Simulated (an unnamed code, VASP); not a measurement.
# InP in two plane-wave programs

Aim: how closely do two programs agree when they are given the same cell, functional and k mesh? The cell is a member of a volume series, scaled by 0.985 from a relaxed one, so a pressure remains. Other levels of theory on this material are compared in a session of their own.

Calculated with the unnamed code; plane waves, with VASP 6.6.1 beside it; single point at r2SCAN with rVV10.

### Step 1. Starting point

It takes space group F-43m (No. 216, cubic). The conventional cell has a = 5.857 Å, b = 5.857 Å, c = 5.857 Å, α = 90.00°, β = 90.00°, γ = 90.00°. Nearest to In lie 4 P at 2.54 Å. P has 4 In at 2.54 Å nearest. Farther neighbours are not listed.

### Step 2. The unnamed code: single point, r2SCAN with rVV10, volume scaled by 0.985

The unnamed code runs on its default PAW (the set named soft_2) files.

With cell and atoms fixed, the geometry can't cause a difference; cores, projectors, grids and the points listed under the comparison can.

Contents of input.yaml:

```yaml
crystal:
  lattice:
    - [0.0, 2.92833631, 2.92833631]
    - [2.92833631, 0.0, 2.92833631]
    - [2.92833631, 2.92833631, 0.0]
  atoms:
    - { symbol: In, position: [0.0, 0.0, 0.0] }
    - { symbol: P, position: [0.75, 0.75, 0.75] }
hamiltonian:
  xc: r2scan
  pseudopotentials: { kind: paw }
  dispersion: rvv10
kpoints:
  mp_grid: { grid: [6, 6, 6] }
scf:
  occupations: { method: gaussian, width: 0.03 }
  n_extra_bands: 4
output:
  forces: true
  stress: true
  eigenvalues: true
  write_density: true
  write_potential: true
  elf: true
  volumetric_format: npy
```

Command:

```sh
dft run input.yaml --threads 2 --pin off --max-ram 4608MiB --backend cpu --events-out ev --progress --plain --runs-dir out
```

Numbers of over 12 decimals in the logs are rounded to 6 here.

What it wrote:

```text
scf.n_extra_bands = 4 over 9 filled bands (N_el = 18.0): the run solves 13 bands
Engine: dft, aarch64-unknown-linux-gnu
Pseudopotentials: kind: paw
Pseudopotential: In, paw, valence charge 13, recommended cutoff 500 eV (meta_gga), In.paw
Pseudopotential: P, paw, valence charge 5, recommended cutoff 500 eV (meta_gga), P.paw
Functional definition: r2SCAN+rVV10
  parameter k0 = 0.174
  parameter k1 = 0.065
  parameter a1 = 4.9479
  exchange = r2scan_x(k0 = k0, k1 = k1, a1 = a1)
  correlation = r2scan_c + rvv10(11.95, 0.0093)
Crystal: 2 atoms, lattice volume = 50.222 Å³
Basis set: ecut = 500 eV, 1243 PW (Γ), exchange–correlation on 144×144×144 points (64 copies of the dense FFT grid, shifted against one another)
Bands: 13, of which v1, the nominal top of the filled ones, is band 9 counted from 1 (8 counted from 0)
Symmetry: 24 space group operations
Space group: F-43m (ITA 216), of the structure as read, at distance tolerance 3.7e-5 Å
k-points: 16 of 216 (time reversal used)
Non-local potential: In, projectors of the file, l = 0: 2, l = 1: 2, l = 2: 2, l = 3: 2
Non-local potential: P, projectors of the file, l = 0: 2, l = 1: 2, l = 2: 2
PAW form: soft (Blöchl's): semilocal exchange-correlation on the pseudo side does not see the compensation charge
rVV10 density: all electrons in the spheres
PAW frozen core: In, regenerated for the run's functional (the file was generated under x = pbe(κ = 0.804, μ = 0.219515), c = pbe(β = 0.066725))
PAW frozen core: P, regenerated for the run's functional (the file was generated under x = pbe(κ = 0.804, μ = 0.219515), c = pbe(β = 0.066725))
PAW one-centre angular grid: In, 590 points (default); XC on 289 of its mesh's 2783 points in the sphere
PAW one-centre angular grid: P, 302 points (default); XC on 160 Gauss nodes
Initial density: superposition of atomic densities (neutral atoms: chi_scale 0, normalization atom), corrected by the library's trained network
Initial wavefunctions: pseudopotential atomic-orbital guess
Functional: x = r2scan, c = r2scan + rvv10(b = 11.95, C = 0.0093); τ floored in thin density (d = 2e-4 eV/Å³)
SCF iter   1: F=—  HF=-6369.297070 eV  |F-HF|=—  |Δ(HF+E_count)|=         —  Δρ=6.88e-3  dr2=2.01e-2  dr2_τ=1.11e-2  ethr=1.77e-3  ⟨swp⟩=6.2  Hψ=1431  notcnv=0
preconditioner: auto → none  [insulator: Δε(μ)=1.079 eV  Ē_g=15.526 eV  σ=0.030 eV  W_gap=1.00  n_scr=14 (ndim 8)  ℏωp=22.2 eV  f_vac=0.020  D(μ)=0.00/eV (n_scr^D=0)  ε∞_Penn≈3.1]
SCF iter   2: F=—  HF=-6369.304472 eV  |F-HF|=—  |Δ(HF+E_count)|=   7.40e-3  Δρ=1.89e-3  dr2=2.17e-3  dr2_τ=1.19e-4  ethr=1.11e-4  ⟨swp⟩=3.0  Hψ=600  notcnv=0
SCF iter   3: F=—  HF=-6369.304370 eV  |F-HF|=—  |Δ(HF+E_count)|=   1.02e-4  Δρ=1.13e-3  dr2=3.93e-4  dr2_τ=1.04e-5  ethr=1.21e-5  ⟨swp⟩=3.0  Hψ=365  notcnv=0
SCF iter   4: F=—  HF=-6369.304452 eV  |F-HF|=—  |Δ(HF+E_count)|=   8.16e-5  Δρ=3.92e-4  dr2=4.92e-5  dr2_τ=9.30e-7  ethr=2.19e-6  ⟨swp⟩=1.4  Hψ=226  notcnv=0
SCF iter   5: F=—  HF=-6369.304459 eV  |F-HF|=—  |Δ(HF+E_count)|=   7.78e-6  Δρ=6.35e-5  dr2=1.52e-6  dr2_τ=3.87e-8  ethr=2.73e-7  ⟨swp⟩=2.2  Hψ=265  notcnv=0
SCF iter   6: F=-6369.304460 eV  HF=-6369.304460 eV  |F-HF|=9.09e-13  |Δ(HF+E_count)|=   2.64e-7  Δρ=1.17e-5  dr2=4.63e-8  dr2_τ=8.83e-10  ethr=5.56e-10  ⟨swp⟩=11.3  Hψ=1871  notcnv=0
SCF 1 converged in 6 iterations: F = -6369.304460 eV  dr2 = 4.63e-8
  Residual-converged pass: ⟨swp⟩=1.1  Hψ=273  notcnv=0  max |occ|·‖R‖ = 6.8e-9 eV (tolerance 1.0e-8 eV)  dr2=4.63e-8  dr2_τ=8.83e-10  dr2_onsite=6.47e-9  max |Δocc| = 2.8e-166
  greatest PAW one-centre occupation: 0.981 electrons in one spin orbital (limit 2), on the In atom at site 0 (counted from 0), in its partial waves of l = 2
SCF converged after 6 iterations
Free energy (F): -6369.304460 eV
Harris-Foulkes:  -6369.304460 eV  (|F-HF|=9.09e-13)
Internal energy: -6369.304460 eV  (E = F + TS)
E sigma→0 (E₀):  -6369.304460 eV
Fermi energy:    7.411265 eV
--- Per-component energies (eV) ---
  E_band       = -61.375808
  E_kinetic    = 313.365569
  E_local      = -1397.794216  (includes V_loc(G=0)·N_el)
  E_nonlocal   = 401.485149
  E_hartree    = 552.421771
  E_xc         = -256.667837
  E_vxc        = -171.061631  (∫ρ·V_xc dr)
  E_paw        = -4761.379364  (= ΣΔE_a)
  E_vpaw       = -322.425813  (= ΣTr[D̂ρ^β])
  E_aug_tail   = 0.000008  (compensation charges beyond the density's cutoff)
  E_vtau       = 10.216259  (kinetic-family band-sum trace: ∫τ·v_τ [+ j·A + Jᵃ·Aᵃ] dr)
  E_ewald      = -1221.610244
  E_core_change = 0.874704  (= ΣΔE_core)
  E_smearing   = -0.000000  (= −TS)
  E_closure    = 0.000000  (closes the sum)
  Σ components = -6369.304460   (vs F -6369.304460, Δ=0.00e0)
--- Forces (eV/Å), atoms counted from 1 ---
  atom   1  In    -0.00000000     0.00000000     0.00000000
  atom   2  P      0.00000000    -0.00000000     0.00000000
  max |Σ_I F_I| component: 7.40e-17 eV/Å
--- Stress (GPa, compression-positive) ---
        1.094932      -0.000000      -0.000000
       -0.000000       1.094932       0.000000
       -0.000000       0.000000       1.094932
  P = ⅓ Tr σ = 1.0949 GPa (10.949 kbar)
--- Band table (eV; the first three rows and the last of 16) ---
  k-point 0: bands = [... 5 lower, -5.1871, 6.8380, 6.8380, 6.8380, 7.9837, 11.2451, 11.2451, 11.2451]
  k-point 1: bands = [... 5 lower, -4.8553, 4.6578, 6.5217, 6.5217, 9.0122, 11.6774, 11.7030, 11.7030]
  k-point 2: bands = [... 5 lower, -4.0026, 2.1505, 6.0282, 6.0282, 8.8373, 12.0332, 12.0332, 13.5318]
  k-point 15: bands = [... 5 lower, -2.6256, 1.0604, 3.9016, 3.9370, 10.3451, 10.7803, 14.0937, 14.3378]
```

It took 4.9 s on 2 threads of Arm Neoverse V1, shared host; peak memory 0.51 GiB.

The run ends at a pressure of 1.09 GPa.

(Continued in part 2 of 2.)

[Lines on the potential files, build, host, timing and source positions are cut from VASP's logs without a mark.]

[Logs are printed without paths, hosts, clocks, repeated set-up lines and the standing remarks that a program may print on its own settings, such as how far it seeks lower states.]

[Hosts, paths, dates, database ids (printed as entryN), source tags and the programs' standing remarks are cut or masked in the printed files.]
